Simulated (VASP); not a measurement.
# MgReO4 (Cmmm) in VASP: further runs, part 2 of 2

VASP 6.6.1.

## 4. Single point, r2SCAN

Input file POSCAR:

```
MgReO4
1.0
    3.2615590000     -3.3636000000      0.0000000000
    3.2615590000      3.3636000000      0.0000000000
    0.0000000000      0.0000000000      3.1035690000
Mg Re O
1 1 4
Direct
    0.0000000000      0.0000000000      0.0000000000
    0.5000000000      0.5000000000      0.5000000000
    0.2167730000      0.2167730000      0.5000000000
    0.6880160000      0.3119840000      0.0000000000
    0.3119840000      0.6880160000      0.0000000000
    0.7832270000      0.7832270000      0.5000000000
```

Input file INCAR.step1:

```
  PREC = Accurate
  ENCUT = 520
  ISMEAR = 0
  SIGMA = 0.2
  LREAL = F
  LASPH = T
  NELM = 100
  NBANDS = 26
  GGA = PE
  ALGO = Normal
  EDIFF = 1E-4
  LWAVE = T
  LCHARG = F
```

Input file INCAR.step2:

```
  PREC = Accurate
  ENCUT = 520
  EDIFF = 1E-6
  ISMEAR = 0
  SIGMA = 0.2
  LREAL = F
  LASPH = T
  NELM = 100
  ALGO = Normal
  ISIF = 2
  LWAVE = F
  LCHARG = F
  METAGGA = R2SCAN
  LMIXTAU = T
  NBANDS = 26
  ISTART = 1
```

Input file KPOINTS:

```
regular mesh
0
Gamma
  5 5 7
```

Potentials or basis: VASP PAW PBE potentials, release 64 (Mg, Re, O).

Command:

```
$ cat potpaw_PBE.64/Mg/POTCAR potpaw_PBE.64/Re/POTCAR potpaw_PBE.64/O/POTCAR > POTCAR
$ cp INCAR.step1 INCAR
$ mpirun -np 1 vasp_std > vasp.out
$ cp INCAR.step2 INCAR
$ mpirun -np 1 vasp_std > vasp.out
```

OUTCAR:

```text
PREC = Accurate
   ENCUT = 520
   EDIFF = 1E-6
   ISMEAR = 0
   LREAL = F
   LASPH = T
   NELM = 100
   ISIF = 2
   METAGGA = R2SCAN
   ISTART = 1

 ion  position               nearest neighbor table
   1  0.000  0.000  0.000-   4 2.10   5 2.10   3 2.10   6 2.10   3 2.10   6 2.10
   2  0.500  0.500  0.500-   3 1.85   6 1.85   5 2.00   4 2.00   4 2.00   5 2.00
   3  0.217  0.217  0.500-   2 1.85   1 2.10   1 2.10
   4  0.688  0.312  0.000-   2 2.00   2 2.00   1 2.10
   5  0.312  0.688  0.000-   2 2.00   2 2.00   1 2.10
   6  0.783  0.783  0.500-   2 1.85   1 2.10   1 2.10

  LATTYP: Found a base centered orthorhombic cell.
 ALAT       =     6.5231180000
 B/A-ratio  =     1.0312859586
 C/A-ratio  =     0.4757799874

  Lattice vectors:

 A1 = (   3.2615590000,  -3.3636000000,   0.0000000000)
 A2 = (   3.2615590000,   3.3636000000,   0.0000000000)
 A3 = (   0.0000000000,   0.0000000000,   3.1035690000)

Analysis of symmetry for initial positions (statically):
=====================================================================
 Subroutine PRICEL returns:
 Original cell was already a primitive cell.

 Routine SETGRP: Setting up the symmetry group for a
 base centered orthorhombic supercell.

 Subroutine GETGRP returns: Found  8 space group operations
 (whereof  8 operations were pure point group operations)
 out of a pool of  8 trial point group operations.

The static configuration has the point symmetry D_2h.

Analysis of symmetry for dynamics (positions and initial velocities):
=====================================================================
 Subroutine PRICEL returns:
 Original cell was already a primitive cell.

 Routine SETGRP: Setting up the symmetry group for a
 base centered orthorhombic supercell.

 Subroutine GETGRP returns: Found  8 space group operations
 (whereof  8 operations were pure point group operations)
 out of a pool of  8 trial point group operations.

The dynamic configuration has the point symmetry D_2h.

 Subroutine INISYM returns: Found  8 space group operations
 (whereof  8 operations are pure point group operations),
 and found     1 'primitive' translations

----------------------------------------------------------------------------------------

                                     Primitive cell

  volume of cell :      68.0959

  direct lattice vectors                    reciprocal lattice vectors
     3.261559000 -3.363600000  0.000000000     0.153300921 -0.148650256  0.000000000
     3.261559000  3.363600000  0.000000000     0.153300921  0.148650256  0.000000000
     0.000000000  0.000000000  3.103569000     0.000000000  0.000000000  0.322209688

  length of vectors
     4.685250481  4.685250481  3.103569000     0.213537048  0.213537048  0.322209688

  position of ions in fractional coordinates (direct lattice)
     0.000000000  0.000000000  0.000000000
     0.500000000  0.500000000  0.500000000
     0.216773000  0.216773000  0.500000000
     0.688016000  0.311984000  0.000000000
     0.311984000  0.688016000  0.000000000
     0.783227000  0.783227000  0.500000000

  ion indices of the primitive-cell ions
   primitive index   ion index
                 1           1
                 2           2
                 3           3
                 4           4
                 5           5
                 6           6

----------------------------------------------------------------------------------------

[... 21 lines left out ...]

 Found     36 irreducible k-points:

 Following reciprocal coordinates:
            Coordinates               Weight
  0.000000  0.000000  0.000000      1.000000
  0.200000  0.000000  0.000000      4.000000
  0.400000  0.000000  0.000000      4.000000
  0.200000  0.200000  0.000000      2.000000
  0.400000  0.200000  0.000000      4.000000
 -0.400000  0.200000  0.000000      4.000000
[... 16 lines left out ...]
  0.400000  0.200000  0.285714      8.000000
 -0.400000  0.200000  0.285714      8.000000
 [... further k-points ...]
   k-points           NKPTS =     36   k-points in BZ     NKDIM =     36   number of bands    NBANDS=     26
   number of dos      NEDOS =    301   number of ions     NIONS =      6
   total plane-waves  NPLWV =  31104
   dimension x,y,z NGX =    36 NGY =   36 NGZ =   24
   dimension x,y,z NGXF=    72 NGYF=   72 NGZF=   48
   ions per type =               1   1   4
   NGX,Y,Z   is equivalent  to a cutoff of  12.77, 12.77, 12.86 a.u.
   NGXF,Y,Z  is equivalent  to a cutoff of  25.55, 25.55, 25.71 a.u.
 SYSTEM =  unknown system
   PREC   = accura    normal or accurate (medium, high low for compatibility)
   ISTART =      1    job   : 0-new  1-cont  2-samecut
   ICHARG =      0    charge: 1-file 2-atom 10-const
   ISPIN  =      1    spin polarized calculation?
   LNONCOLLINEAR =      F non collinear calculations
   LSORBIT =      F    spin-orbit coupling
   LASPH  =      T    aspherical Exc in radial PAW
   ENCUT  =  520.0 eV  38.22 Ry    6.18 a.u.   8.71  8.71  5.77*2*pi/ulx,y,z
   NELM   =    100;   NELMIN=  2; NELMDL=  0     # of ELM steps
   EDIFF  = 0.1E-05   stopping-criterion for ELM
   LREAL  =      F    real-space projection
[... 7 lines left out ...]
   TEBEG  =    0.0;   TEEND  =   0.0 temperature during run
   PSTRESS=    0.0 pullay stress
   NELECT =      33.0000    total number of electrons
   NUPDOWN=      -1.0000    fix difference up-down
   EMIN   =  10.00;   EMAX   =-10.00  energy-range for DOS
   EFERMI =   0.00;   METHOD = LEGACY
   ISMEAR =     0;   SIGMA  =   0.20  broadening in eV -4-tet -1-fermi 0-gaus
   EFERMI_NEDOS =   21; number of points for ismear=-14 and -15
   IALGO  =     38    algorithm
   IMIX   =      4    mixing-type and parameters
     AMIX     =   0.40;   BMIX     =  1.00
     AMIX_MAG =   1.60;   BMIX_MAG =  1.00
  volume/ion in A,a.u.               =      11.35        76.59
  Fermi-wavevector in a.u.,A,eV,Ry     =   1.285896  2.429991 22.497618  1.653528
  Thomas-Fermi vector in A             =   2.418003
   LORBIT       =      0    0 simple, 1 ext, 2 COOP (PROOUT), +10 PAW based schemes
   METAGGA = R2SCAN    functional components
   LHFCALC =     F    Hartree Fock is set to
   AEXX    =    0.0000 exact exchange contribution
   IVDW    =     0    specifies the selected vdW correction
   LEPSILON=     F    determine dielectric tensor
   LRPA    =     F    only Hartree local field effects (RPA)
 non-spin polarized calculation
 Gauss-broadening in eV      SIGMA  =   0.20
  energy-cutoff  :      520.00
  volume of cell :       68.10
 maximum number of plane-waves:      1848
   NGX = 17   NGY = 17   NGZ = 11

 number of electron      33.0000007 magnetization

 Free energy of the ion-electron system (eV)
  ---------------------------------------------------
  ext. energy  EPLUGINS =         0.00000000
  ---------------------------------------------------
  free energy    TOTEN  =       -92.69695469 eV

  energy without entropy =      -92.64322034  energy(sigma->0) =      -92.67008752

 E-fermi :   3.1519     XC(G=0): -11.3463

 val. band max:        3.1510344033   @ k =   0.2000   0.2000   0.1429
 cond. band min:       3.1832973429   @ k =  -0.2000   0.2000   0.1429
 fundamental gap:      0.0322629396
 Fermi energy:         3.1519484139

 k-point     1 :       0.0000    0.0000    0.0000
  band No.  band energies     occupation
      1     -17.8025      2.00000
      2     -16.6348      2.00000
      3     -15.9750      2.00000
      4     -15.6967      2.00000
      5      -4.8049      2.00000
      6      -4.0123      2.00000
[... 685 lines left out ...]
     25      15.5270      0.00000
     26      16.0290      0.00000

 [... further k-points ...]

------------------------ aborting loop because EDIFF is reached ----------------------------------------

  FORCE on cell =-STRESS in cart. coord.  units (eV):
  Direction    XX          YY          ZZ          XY          YZ          ZX
  --------------------------------------------------------------------------------------
  -------------------------------------------------------------------------------------
  Total       -3.9309628     -2.5833743     -3.2555395      0.0000000      0.0000000      0.0000000
  in kB      -92.4886694    -60.7822734    -76.5971418      0.0000000      0.0000000      0.0000000
  external PRESSURE =     -76.6226949 kB  Pullay stress =       0.0000000 kB

 VOLUME and BASIS-vectors are now :
 -----------------------------------------------------------------------------
  energy-cutoff  :      520.00
  volume of cell :       68.10
      direct lattice vectors                 reciprocal lattice vectors
     3.261559000 -3.363600000  0.000000000     0.153300921 -0.148650256  0.000000000
     3.261559000  3.363600000  0.000000000     0.153300921  0.148650256  0.000000000
     0.000000000  0.000000000  3.103569000     0.000000000  0.000000000  0.322209688

 POSITION                                       TOTAL-FORCE (eV/Angst)
 -----------------------------------------------------------------------------------
      0.00000      0.00000      0.00000         0.000000      0.000000     -0.000000
      3.26156      0.00000      1.55178         0.000000      0.000000     -0.000000
      1.41404      0.00000      1.55178         0.428008      0.000000     -0.000000
      3.26156     -1.26482      0.00000         0.000000      0.456470     -0.000000
      3.26156      1.26482      0.00000         0.000000     -0.456470      0.000000
      5.10908      0.00000      1.55178        -0.428008      0.000000      0.000000
 -----------------------------------------------------------------------------------
    total drift:                                0.000000      0.000000     -0.000000

  FREE ENERGIE OF THE ION-ELECTRON SYSTEM (eV)
  ---------------------------------------------------
  free  energy   TOTEN  =       -92.6969546911 eV

  energy  without entropy=      -92.6432203392  energy(sigma->0) =      -92.67008752
```

Wall time 83 s (1 thread of Intel Xeon 6975P-C (Granite Rapids), shared host); peak memory 0.22 GiB.

What came out:

```yaml
Free_energy: -92.6970 eV
Pressure: -7.7 GPa
Largest_force: 0.456 eV/Å
Band_gap_on_the_k_mesh: zero (an odd number of electrons rules out a gap without spin polarisation)
```

Forces on the atoms (eV/Å):
```
Mg   0.000  0.000  0.000
Re   0.000  0.000  0.000
O    0.428  0.000  0.000
O    0.000  0.456  0.000
O    0.000 -0.456  0.000
O   -0.428  0.000  0.000
```

Caveat: the cell stands under tension; the PAW data sets were made with another functional, which shifts forces and pressure a little; spin-orbit coupling is left out, which moves the levels of the heavy elements; an odd number of electrons without spin polarisation forces a metal; a magnetic or distorted state may lie lower.

## 5. Single point, r2SCAN

POSCAR is that of step 4.

Input file INCAR.step1:

```
SYSTEM = MgReO4
PREC = Accurate
ENCUT = 520
ISMEAR = 0
SIGMA = 0.1
LREAL = .False.
LASPH = .True.
NELM = 100
NBANDS = 26
GGA = PE
ALGO = Normal
EDIFF = 1E-4
LWAVE = .True.
LCHARG = .False.
```

Input file INCAR.step2:

```
SYSTEM = MgReO4
PREC = Accurate
ENCUT = 520
EDIFF = 1E-6
ISMEAR = 0
SIGMA = 0.1
LREAL = .False.
LASPH = .True.
NELM = 100
ALGO = Normal
ISIF = 2
LWAVE = .False.
LCHARG = .False.
METAGGA = R2SCAN
LMIXTAU = .True.
NBANDS = 26
ISTART = 1
```

Input file KPOINTS:

```
Automatic mesh
0
Gamma
  5 5 7
  0 0 0
```

Command:

```
$ cat potpaw_PBE.64/Mg/POTCAR potpaw_PBE.64/Re/POTCAR potpaw_PBE.64/O/POTCAR > POTCAR
$ cp INCAR.step1 INCAR
$ mpirun -np 1 vasp_std > vasp.out
$ cp INCAR.step2 INCAR
$ mpirun -np 1 vasp_std > vasp.out
```

It took 76 s on 1 thread of Intel Xeon 6975P-C (Granite Rapids), shared host; peak memory 0.22 GiB.

The run converged. Its results:

```yaml
Free_energy: -92.6752 eV
Pressure: -7.7 GPa
Largest_force: 0.656 eV/Å
Band_gap_on_the_k_mesh: zero (an odd number of electrons rules out a gap without spin polarisation)
```

Forces in eV/Å, atoms in the order of the input:
```
Mg   0.000  0.000  0.000
Re   0.000  0.000  0.000
O    0.426  0.000  0.000
O    0.000  0.656  0.000
O    0.000 -0.656  0.000
O   -0.426  0.000  0.000
```

Stress tensor (GPa, compression positive):
```
-9.32  0.00  0.00
 0.00 -7.12  0.00
 0.00  0.00 -6.61
```

Levels at points of the mesh, in eV from the Fermi level:
```csv
k point,band 14,band 15,band 16,band 17,band 18,band 19,band 20,band 21
"(0.00, 0.00, 0.00)",-2.08,-2.01,-1.44,-0.63,1.17,1.66,5.35,5.63
```

Caveat: the cell stands under tension; the PAW data sets were made with another functional, which shifts forces and pressure a little; spin-orbit coupling is left out, which moves the levels of the heavy elements; an odd number of electrons without spin polarisation forces a metal; a magnetic or distorted state may lie lower.

## 6. Summary

```tsv
smearing	gap on the mesh (eV)	pressure (GPa)	largest force (eV/Å)
gaussian 0.5 eV	none	-7.5	0.43
gaussian 0.3 eV	none	-7.6	0.43
gaussian 0.2 eV	none	-7.7	0.46
gaussian 0.1 eV	none	-7.7	0.66
```

Alike in all rows: task single point; level r2SCAN; potentials or basis VASP PAW PBE potentials, release 64 (Mg, Re, O); no spin polarisation; cell as given; k mesh 5 × 5 × 7; cutoff (eV) 520.

Caveats: the cell stands under tension; the PAW data sets were made with another functional, which shifts forces and pressure a little; spin-orbit coupling is left out, which moves the levels of the heavy elements; an odd number of electrons without spin polarisation forces a metal; a magnetic or distorted state may lie lower; so wide a smearing shifts energies and pressures (at least some runs).

Absolute energies hang on the potentials; compare differences alone.
